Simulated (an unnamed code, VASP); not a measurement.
# Cross-check of Si2MoS2O4 (amorphous SiO2 against MoS2, 10.4 A) between VASP and the unnamed code

Aim: how closely do two programs agree when they are given the same cell, functional and k mesh? Of the first pair: The structure shown is the start of the unnamed-code relaxation below; VASP solves that cell, so the two are compared at the walk's first step.

Main program and level: unnamed code; plane waves, with VASP 6.6.1 beside it; PBE with D3(BJ).

**1. The structure**

The cell holds 108 atoms: 12 Mo, 24 S, 24 Si and 48 O. Its edges and angles: a = 9.540 Å, b = 11.016 Å, c = 17.464 Å, α = 90.0°, β = 90.0°, γ = 90.0°. It derives from MoS2 (one layer of 2H-MoS2 (a = 3.18 A), 3 x 2 rectangular cells). A slab of one layer of 2H-MoS2 (a = 3.18 A), 3 x 2 rectangular cells. 72 atoms (24 Si, 48 O) packed at random between the slab and its periodic image at 2.2 g/cm^3 (a layer of 10.4 A) and pushed apart as soft spheres. Langevin MD at fixed cell with the MACE-MP-0b2 small potential (Batatia et al., arXiv:2401.00096), steps of 1.5 fs: 0.63 ps at 3200 K with the crystal held, 3200 to 900 K in 1.8 ps with the crystal held, 900 to 300 K in 0.9 ps with its inner planes held; soft walls kept the melt off the sheet. Then all atoms and the cell's height relaxed. The structure's axis is c.

**2. The unnamed code: relaxation, PBE with D3(BJ)**

The unnamed code runs on its default PAW (the set named soft_2) files.

The two programs are compared at the cell with which this relaxation starts, whose forces are those of its first step.

input.yaml

```yaml
crystal:
  lattice:
    - [9.54, 0.0, 0.0]
    - [0.0, 11.01584, 0.0]
    - [0.0, 0.0, 17.46388]
  atoms:
    - { symbol: Mo, position: [0.98742, 0.99503, 0.13428] }
    - { symbol: S, position: [0.15223, 0.07828, 0.22322] }
    - { symbol: S, position: [0.15618, 0.07933, 0.0459] }
    - { symbol: Mo, position: [0.15368, 0.24626, 0.1354] }
    - { symbol: S, position: [0.98501, 0.32788, 0.22405] }
    - { symbol: S, position: [0.98832, 0.33179, 0.04637] }
    - { symbol: Mo, position: [0.98641, 0.49686, 0.13703] }
    - { symbol: S, position: [0.15198, 0.57851, 0.22852] }
    - { symbol: S, position: [0.15429, 0.57921, 0.04853] }
    - { symbol: Mo, position: [0.15241, 0.74442, 0.13909] }
    - { symbol: S, position: [0.98412, 0.83048, 0.22566] }
    - { symbol: S, position: [0.98935, 0.82618, 0.04734] }
    - { symbol: Mo, position: [0.32133, 0.99603, 0.13679] }
    - { symbol: S, position: [0.48971, 0.07819, 0.22582] }
    - { symbol: S, position: [0.48336, 0.08189, 0.04673] }
    - { symbol: Mo, position: [0.48786, 0.24571, 0.13697] }
    - { symbol: S, position: [0.3201, 0.32789, 0.22591] }
    - { symbol: S, position: [0.32137, 0.33119, 0.04767] }
    - { symbol: Mo, position: [0.3196, 0.4966, 0.13873] }
    - { symbol: S, position: [0.48751, 0.57975, 0.22732] }
    - { symbol: S, position: [0.48552, 0.57734, 0.04831] }
    - { symbol: Mo, position: [0.48545, 0.74459, 0.1365] }
    - { symbol: S, position: [0.32139, 0.82888, 0.22641] }
    - { symbol: S, position: [0.31589, 0.82784, 0.04963] }
    - { symbol: Mo, position: [0.65241, 0.99793, 0.1335] }
    - { symbol: S, position: [0.8198, 0.07918, 0.22258] }
    - { symbol: S, position: [0.82349, 0.07928, 0.04133] }
    - { symbol: Mo, position: [0.81987, 0.24654, 0.13396] }
    - { symbol: S, position: [0.65588, 0.32842, 0.22554] }
    - { symbol: S, position: [0.65167, 0.33133, 0.04629] }
[... 72 atom lines left out ...]
    - { symbol: O, position: [0.92657, 0.95564, 0.88186] }
    - { symbol: O, position: [0.64337, 0.0119, 0.67602] }
    - { symbol: O, position: [0.25524, 0.72442, 0.80743] }
    - { symbol: O, position: [0.72528, 0.45883, 0.576] }
    - { symbol: O, position: [0.7364, 0.78193, 0.86367] }
    - { symbol: O, position: [0.63971, 0.68773, 0.58673] }
kpoints:
  mp_grid: { grid: [1, 1, 1] }
hamiltonian:
  xc: pbe
  dispersion: d3bj
scf:
  occupations: { method: fermi_dirac, width: 0.025 }
output:
  forces: true
relax:
  f_tol: 0.08
  max_steps: 90
  cell: { fix: [a, b, alpha, beta, gamma] }
```

On the command line:

```sh
$ dft run input.yaml --threads 4 --pin off --max-ram 8192MiB --backend cpu --events-out ev --progress --plain --runs-dir out
```

Numbers of over 12 decimals in the logs are rounded to 6 here.

What it wrote:

```text
Engine: dft, aarch64-unknown-linux-gnu
Pseudopotentials: kind: paw
Pseudopotential: Mo, paw, valence charge 14, recommended cutoff 420 eV (normal), Mo.paw
Pseudopotential: S, paw, valence charge 6, recommended cutoff 420 eV (normal), S.paw
Pseudopotential: Si, paw, valence charge 4, recommended cutoff 420 eV (normal), Si.paw
Pseudopotential: O, paw, valence charge 6, recommended cutoff 420 eV (normal), O.paw
Functional definition: PBE
  parameter kappa = 0.804
  parameter beta = 0.066725
  exchange = pbe_x(kappa = kappa, mu = beta*pi^2/3)
  correlation = pbe_c(beta = beta)
Crystal: 108 atoms, lattice volume = 1835.299 Å³
Basis set: ecut = 420 eV, 35813 PW (Γ), exchange–correlation on 128×150×240 points (8 copies of the dense FFT grid, shifted against one another)
Bands: 456, of which v1, the nominal top of the filled ones, is band 348 counted from 1 (347 counted from 0)
Symmetry: 1 space group operations
Space group: P1 (ITA 1), of the structure as read, at distance tolerance 1.2e-4 Å
k-points: 1
Non-local potential: Mo, projectors of the file, l = 0: 3, l = 1: 2, l = 2: 2, l = 3: 1
Non-local potential: S, projectors of the file, l = 0: 2, l = 1: 2, l = 2: 2
Non-local potential: Si, projectors of the file, l = 0: 2, l = 1: 2, l = 2: 2
Non-local potential: O, projectors of the file, l = 0: 2, l = 1: 2, l = 2: 1
PAW form: soft (Blöchl's): semilocal exchange-correlation on the pseudo side does not see the compensation charge
PAW one-centre angular grid: Mo, 590 points (default); XC on 64 Gauss nodes
PAW one-centre angular grid: S, 110 points (default); XC on 64 Gauss nodes
PAW one-centre angular grid: Si, 110 points (default); XC on 64 Gauss nodes
PAW one-centre angular grid: O, 110 points (default); XC on 64 Gauss nodes
Initial density: superposition of atomic densities (neutral atoms: chi_scale 0, normalization atom), corrected by the library's trained network
Initial wavefunctions: pseudopotential atomic-orbital guess
Functional: x = pbe(κ = 0.804, μ = 0.219515), c = pbe(β = 0.066725)
SCF iter   1: F=—  HF=-123732.935155 eV  |F-HF|=—  |Δ(HF+E_count)|=         —  Δρ=6.23e-3  dr2=2.09e0  ethr=1.77e-3  ⟨swp⟩=6.0  Hψ=1960  notcnv=0  defer=75
preconditioner: auto → LDOS  [metal: Δε(μ)=0.020 eV  Ē_g=12.408 eV  σ=0.025 eV  W_gap=0.19  n_scr=394 (ndim 8)  ℏωp=21.2 eV  f_vac=0.222  D(μ)=46.36/eV (n_scr^D=302)  β→1.0]
SCF iter   2: F=—  HF=-123732.955865 eV  |F-HF|=—  |Δ(HF+E_count)|=   2.07e-2  Δρ=7.83e-3  dr2=1.63e0  ethr=3.00e-4  ⟨swp⟩=3.0  Hψ=860  notcnv=0  defer=87
SCF iter   3: F=—  HF=-123732.568040 eV  |F-HF|=—  |Δ(HF+E_count)|=   3.88e-1  Δρ=2.74e-3  dr2=2.96e-1  ethr=2.34e-4  ⟨swp⟩=3.0  Hψ=830  notcnv=0  defer=88
SCF iter   4: F=—  HF=-123732.547026 eV  |F-HF|=—  |Δ(HF+E_count)|=   2.10e-2  Δρ=2.26e-3  dr2=1.83e-1  ethr=4.25e-5  ⟨swp⟩=3.0  Hψ=811  notcnv=0  defer=82
SCF iter   5: F=—  HF=-123732.525785 eV  |F-HF|=—  |Δ(HF+E_count)|=   2.12e-2  Δρ=1.39e-3  dr2=7.61e-2  ethr=2.62e-5  ⟨swp⟩=2.0  Hψ=688  notcnv=0  defer=82
SCF iter   6: F=—  HF=-123732.519822 eV  |F-HF|=—  |Δ(HF+E_count)|=   5.96e-3  Δρ=9.68e-4  dr2=3.26e-2  ethr=1.09e-5  ⟨swp⟩=2.0  Hψ=668  notcnv=0  defer=82
SCF iter   7: F=—  HF=-123732.517713 eV  |F-HF|=—  |Δ(HF+E_count)|=   2.11e-3  Δρ=5.54e-4  dr2=1.20e-2  ethr=4.68e-6  ⟨swp⟩=2.0  Hψ=777  notcnv=0  defer=82
SCF iter   8: F=—  HF=-123732.517165 eV  |F-HF|=—  |Δ(HF+E_count)|=   5.48e-4  Δρ=3.84e-4  dr2=5.55e-3  ethr=1.73e-6  ⟨swp⟩=2.0  Hψ=663  notcnv=0  defer=82
SCF iter   9: F=—  HF=-123732.516784 eV  |F-HF|=—  |Δ(HF+E_count)|=   3.80e-4  Δρ=2.31e-4  dr2=2.07e-3  ethr=7.98e-7  ⟨swp⟩=2.0  Hψ=663  notcnv=0  defer=82
SCF iter  10: F=—  HF=-123732.516680 eV  |F-HF|=—  |Δ(HF+E_count)|=   1.04e-4  Δρ=1.47e-4  dr2=7.22e-4  ethr=2.97e-7  ⟨swp⟩=2.0  Hψ=558  notcnv=0  defer=82
SCF iter  11: F=—  HF=-123732.516676 eV  |F-HF|=—  |Δ(HF+E_count)|=   4.73e-6  Δρ=1.01e-4  dr2=3.11e-4  ethr=1.04e-7  ⟨swp⟩=2.0  Hψ=629  notcnv=0  defer=82
SCF iter  12: F=—  HF=-123732.516649 eV  |F-HF|=—  |Δ(HF+E_count)|=   2.71e-5  Δρ=5.83e-5  dr2=1.10e-4  ethr=4.46e-8  ⟨swp⟩=2.0  Hψ=624  notcnv=0  defer=82
SCF iter  13: F=—  HF=-123732.516628 eV  |F-HF|=—  |Δ(HF+E_count)|=   2.10e-5  Δρ=3.97e-5  dr2=4.95e-5  ethr=1.59e-8  ⟨swp⟩=2.0  Hψ=624  notcnv=0  defer=82
SCF iter  14: F=—  HF=-123732.516953 eV  |F-HF|=—  |Δ(HF+E_count)|=   3.25e-4  Δρ=2.58e-5  dr2=2.46e-5  ethr=7.11e-9  ⟨swp⟩=2.0  Hψ=668  notcnv=0  defer=82
SCF iter  15: F=—  HF=-123732.516951 eV  |F-HF|=—  |Δ(HF+E_count)|=   1.78e-6  Δρ=1.67e-5  dr2=1.14e-5  ethr=3.54e-9  ⟨swp⟩=2.0  Hψ=662  notcnv=0  defer=82
SCF iter  16: F=—  HF=-123732.516950 eV  |F-HF|=—  |Δ(HF+E_count)|=   8.23e-7  Δρ=1.20e-5  dr2=6.16e-6  ethr=1.63e-9  ⟨swp⟩=2.0  Hψ=662  notcnv=0  defer=82
SCF iter  17: F=—  HF=-123732.516950 eV  |F-HF|=—  |Δ(HF+E_count)|=   3.55e-7  Δρ=8.67e-6  dr2=2.90e-6  ethr=8.85e-10  ⟨swp⟩=2.0  Hψ=663  notcnv=0  defer=82
[...]
- { symbol: S, position: [0.122088, 0.128083, 0.227161] }
    - { symbol: S, position: [0.117855, 0.125508, 0.046294] }
    - { symbol: Mo, position: [0.120094, 0.294766, 0.137341] }
    - { symbol: S, position: [0.954711, 0.376091, 0.230367] }
    - { symbol: S, position: [0.952063, 0.378630, 0.048251] }
    - { symbol: Mo, position: [0.955699, 0.544336, 0.140747] }
    - { symbol: S, position: [0.122957, 0.626573, 0.231548] }
    - { symbol: S, position: [0.120136, 0.626428, 0.047975] }
    - { symbol: Mo, position: [0.119863, 0.793935, 0.140104] }
    - { symbol: S, position: [0.954447, 0.876794, 0.232613] }
    - { symbol: S, position: [0.952151, 0.879317, 0.048317] }
    - { symbol: Mo, position: [0.287918, 1.042859, 0.137063] }
    - { symbol: S, position: [0.453906, 0.126719, 0.228696] }
    - { symbol: S, position: [0.453676, 0.128249, 0.045713] }
    - { symbol: Mo, position: [0.454044, 0.294041, 0.137671] }
    - { symbol: S, position: [0.287692, 0.374985, 0.228945] }
    - { symbol: S, position: [0.287434, 0.376861, 0.046532] }
    - { symbol: Mo, position: [0.287681, 0.542616, 0.138974] }
    - { symbol: S, position: [0.452176, 0.625730, 0.231476] }
    - { symbol: S, position: [0.453383, 0.622435, 0.047172] }
    - { symbol: Mo, position: [0.450679, 0.788646, 0.138570] }
    - { symbol: S, position: [0.288101, 0.878057, 0.229500] }
    - { symbol: S, position: [0.285236, 0.874166, 0.047557] }
    - { symbol: Mo, position: [0.622862, 1.047507, 0.136529] }
    - { symbol: S, position: [0.785058, 0.126457, 0.231708] }
    - { symbol: S, position: [0.792681, 0.125640, 0.045548] }
    - { symbol: Mo, position: [0.786275, 0.294007, 0.141549] }
    - { symbol: S, position: [0.619242, 0.376833, 0.231010] }
    - { symbol: S, position: [0.621868, 0.378255, 0.048127] }
    - { symbol: Mo, position: [0.620409, 0.545101, 0.140334] }
    - { symbol: S, position: [0.789012, 0.625335, 0.232333] }
    - { symbol: S, position: [0.790186, 0.624259, 0.049556] }
    - { symbol: Mo, position: [0.792539, 0.791100, 0.140326] }
    - { symbol: S, position: [0.620041, 0.877149, 0.227131] }
    - { symbol: S, position: [0.623582, 0.870645, 0.050143] }
    - { symbol: Si, position: [0.715148, 0.369849, 0.730928] }
    - { symbol: Si, position: [0.916087, 0.859296, 0.521302] }
    - { symbol: Si, position: [0.824020, -0.024353, 0.682887] }
    - { symbol: Si, position: [0.385984, 0.805957, 0.488853] }
    - { symbol: Si, position: [0.077370, 0.629936, 0.587620] }
    - { symbol: Si, position: [0.731592, 0.426591, 0.477956] }
    - { symbol: Si, position: [0.662821, 0.691776, 0.488651] }
    - { symbol: Si, position: [0.427276, 0.737550, 0.819648] }
    - { symbol: Si, position: [0.460139, 0.279837, 0.495357] }
    - { symbol: Si, position: [0.190130, 0.236382, 0.423465] }
    - { symbol: Si, position: [0.762439, 0.559637, 0.623011] }
    - { symbol: Si, position: [0.633236, 0.856563, 0.920797] }
    - { symbol: Si, position: [0.515142, 0.223226, 0.734256] }
    - { symbol: Si, position: [0.391021, 0.033053, 0.565378] }
    - { symbol: Si, position: [0.119376, 0.648979, 0.771192] }
    - { symbol: Si, position: [0.158089, 0.386211, 0.769487] }
    - { symbol: Si, position: [0.163195, -0.019593, 0.451790] }
    - { symbol: Si, position: [0.848550, 0.035064, 0.922325] }
    - { symbol: Si, position: [0.884905, 0.821127, 0.827679] }
    - { symbol: Si, position: [0.334735, 0.385570, 0.641584] }
    - { symbol: Si, position: [0.446621, 0.476529, 0.781226] }
    - { symbol: Si, position: [0.936549, 0.199327, 0.788511] }
    - { symbol: Si, position: [0.506070, 0.973299, 0.719241] }
    - { symbol: Si, position: [0.036377, 0.390728, 0.469342] }
    - { symbol: O, position: [0.998883, 0.943985, 0.457723] }
    - { symbol: O, position: [0.873345, 0.370002, 0.442120] }
    - { symbol: O, position: [0.654605, 0.253216, 0.681001] }
    - { symbol: O, position: [0.107683, 0.264902, 0.508234] }
    - { symbol: O, position: [0.246994, 0.627450, 0.546266] }
    - { symbol: O, position: [0.565550, 0.356151, 0.792609] }
    - { symbol: O, position: [0.381597, 0.380318, 0.551828] }
    - { symbol: O, position: [0.310944, 0.405540, 0.815934] }
    - { symbol: O, position: [0.144335, 0.664534, 0.679145] }
    - { symbol: O, position: [0.880883, 0.948456, 0.596003] }
    - { symbol: O, position: [0.480797, 0.156116, 0.546840] }
    - { symbol: O, position: [0.265618, 0.863405, 0.429033] }
    - { symbol: O, position: [0.380927, 0.00435401, 0.658692] }
    - { symbol: O, position: [0.504562, 0.601692, 0.818272] }
    - { symbol: O, position: [0.474117, 0.921755, 0.524109] }
    - { symbol: O, position: [0.903265, 0.094910, 0.722617] }
    - { symbol: O, position: [0.052141, 0.508528, 0.523280] }
    - { symbol: O, position: [0.837711, 0.857492, 0.739568] }
    - { symbol: O, position: [0.920241, 0.598987, 0.633946] }
    - { symbol: O, position: [0.477248, 0.805054, 0.901222] }
    - { symbol: O, position: [0.679081, -0.00581895, 0.897387] }
    - { symbol: O, position: [0.859011, 0.329952, 0.768742] }
    - { symbol: O, position: [0.510181, 0.723674, 0.449548] }
    - { symbol: O, position: [0.710778, 0.565233, 0.445099] }
[...]
- { symbol: O, position: [0.376387, 0.256268, 0.687017] }
    - { symbol: O, position: [0.162683, 0.097656, 0.391900] }
    - { symbol: O, position: [0.949365, 0.940033, 0.870649] }
    - { symbol: O, position: [0.654231, -0.00922075, 0.674708] }
    - { symbol: O, position: [0.263935, 0.703128, 0.813767] }
    - { symbol: O, position: [0.745589, 0.432921, 0.573306] }
    - { symbol: O, position: [0.751141, 0.768564, 0.880930] }
    - { symbol: O, position: [0.658281, 0.661140, 0.583916] }
```

Elapsed: 7.3 min, on 4 threads of Arm Neoverse V1, shared host; peak memory 2.5 GiB.

**3. VASP: single point, PBE with D3(BJ), start cell, pair 1**

The same cell, functional, mesh and smearing now go to VASP, with its own data sets.

Lines of VASP's logs that name or quote its potential files are left out.

INCAR

```
SYSTEM = Si2MoS2O4
PREC = Accurate
ENCUT = 520
EDIFF = 1E-06
NELM = 120
ISMEAR = -1
SIGMA = 0.025
LREAL = Auto
ALGO = Normal
GGA = PE
IVDW = 12
NBANDS = 424
LASPH = .TRUE.
LORBIT = 11
LWAVE = .FALSE.
LCHARG = .FALSE.
ISIF = 2
GGA_COMPAT = .FALSE.
EFERMI = MIDGAP
NCORE = 2
```

POSCAR

```
Si2MoS2O4
1.0
    9.5400000000      0.0000000000      0.0000000000
    0.0000000000     11.0158400000      0.0000000000
    0.0000000000      0.0000000000     17.4638800000
Mo S Si O
12 24 24 48
Direct
    0.9874213836      0.9950307920      0.1342771480
    0.1536792453      0.2462635623      0.1353994645
    0.9864150943      0.4968572528      0.1370314042
    0.1524109015      0.7444189458      0.1390928018
    0.3213312369      0.9960293541      0.1367909079
    0.4878616352      0.2457098142      0.1369684171
    0.3196016771      0.4966030734      0.1387320573
    0.4854507338      0.7445914247      0.1364988765
    0.6524109015      0.9979266220      0.1334983978
    0.8198742138      0.2465358974      0.1339622123
    0.6539622642      0.4960765588      0.1371688308
    0.8204821803      0.7449726939      0.1352906685
    0.1522327044      0.0782781885      0.2232207276
    0.1561844864      0.0793312176      0.0459004528
    0.9850104822      0.3278823948      0.2240510127
    0.9883228512      0.3317858647      0.0463699934
    0.1519811321      0.5785123967      0.2285173741
    0.1542872117      0.5792113901      0.0485287347
    0.9841194969      0.8304768406      0.2256600481
    0.9893501048      0.8261830237      0.0473377050
    0.4897064990      0.0781874101      0.2258203790
    0.4833647799      0.0818911676      0.0467307380
    0.3201048218      0.3278914726      0.2259119966
    0.3213731656      0.3311867275      0.0476698191
    0.4875052411      0.5797469825      0.2273206183
    0.4855241090      0.5773413557      0.0483111428
    0.3213941300      0.8288791413      0.2264101677
    0.3158909853      0.8278442679      0.0496281468
    0.8198008386      0.0791768944      0.2225794039
    0.8234905660      0.0792767506      0.0413310215
[... 72 atom lines left out ...]
    0.9265723270      0.9556420573      0.8818601594
    0.6433647799      0.0119010443      0.6760181586
    0.2552410901      0.7244204709      0.8074322545
    0.7252830189      0.4588301936      0.5760002932
    0.7364046122      0.7819285683      0.8636683257
    0.6397064990      0.6877278537      0.5867310128
```

KPOINTS

```
Automatic mesh
0
Gamma
1 1 1
0 0 0
```

The projector-augmented-wave data sets are Mo_sv, S, Si and O (PBE family, release 64).

On the command line:

```sh
$ mpirun -np 8 vasp_gam
```

What it wrote:

```text
[banner, memory and clock lines left out]
running    8 mpi-ranks, on    1 nodes
[...]
LDA part: xc-table for (Slater+PW92), standard interpolation
 POSCAR, INCAR and KPOINTS ok, starting setup
[...]
entering main loop
       N       E                     dE             d eps       ncg     rms          rms(c)
DAV:   1     0.736134690670E+04    0.73613E+04   -0.42016E+05   912   0.160E+03
DAV:   2    -0.232628508484E+03   -0.75940E+04   -0.73386E+04  1032   0.405E+02
DAV:   3    -0.881747360742E+03   -0.64912E+03   -0.64085E+03  1000   0.119E+02
DAV:   4    -0.899957061138E+03   -0.18210E+02   -0.18035E+02   992   0.205E+01
[...]
DAV:  24    -0.810033522544E+03    0.16244E-05   -0.22895E-05   920   0.114E-02    0.846E-03
DAV:  25    -0.810033520927E+03    0.16171E-05   -0.26750E-06   680   0.616E-03    0.456E-03
DAV:  26    -0.810033520618E+03    0.30897E-06   -0.14679E-06   600   0.361E-03
   1 F= -.83201491E+03 E0= -.83196926E+03  d E =-.912919E-01
```

Parts of OUTCAR (step 3):

```text
  FREE ENERGIE OF THE ION-ELECTRON SYSTEM (eV)
  ---------------------------------------------------
  free  energy   TOTEN  =      -832.0149107004 eV

  energy  without entropy=     -831.9236187746  energy(sigma->0) =     -831.96926474

[... 1 further part left out ...]
```

The run ends at a pressure of 0.02 GPa, with forces up to 1.5 eV/Å.

(Continued in part 2 of 2.)

[Lines on the potential files, build, host, timing and source positions are cut from VASP's logs without a mark.]

[Logs are printed without paths, hosts, clocks, repeated set-up lines and the standing remarks that a program may print on its own settings, such as how far it seeks lower states.]

[Hosts, paths, dates, database ids (printed as entryN), source tags and the programs' standing remarks are cut or masked in the printed files.]

[VASP runs that did not converge can be left out without a line of their own.]
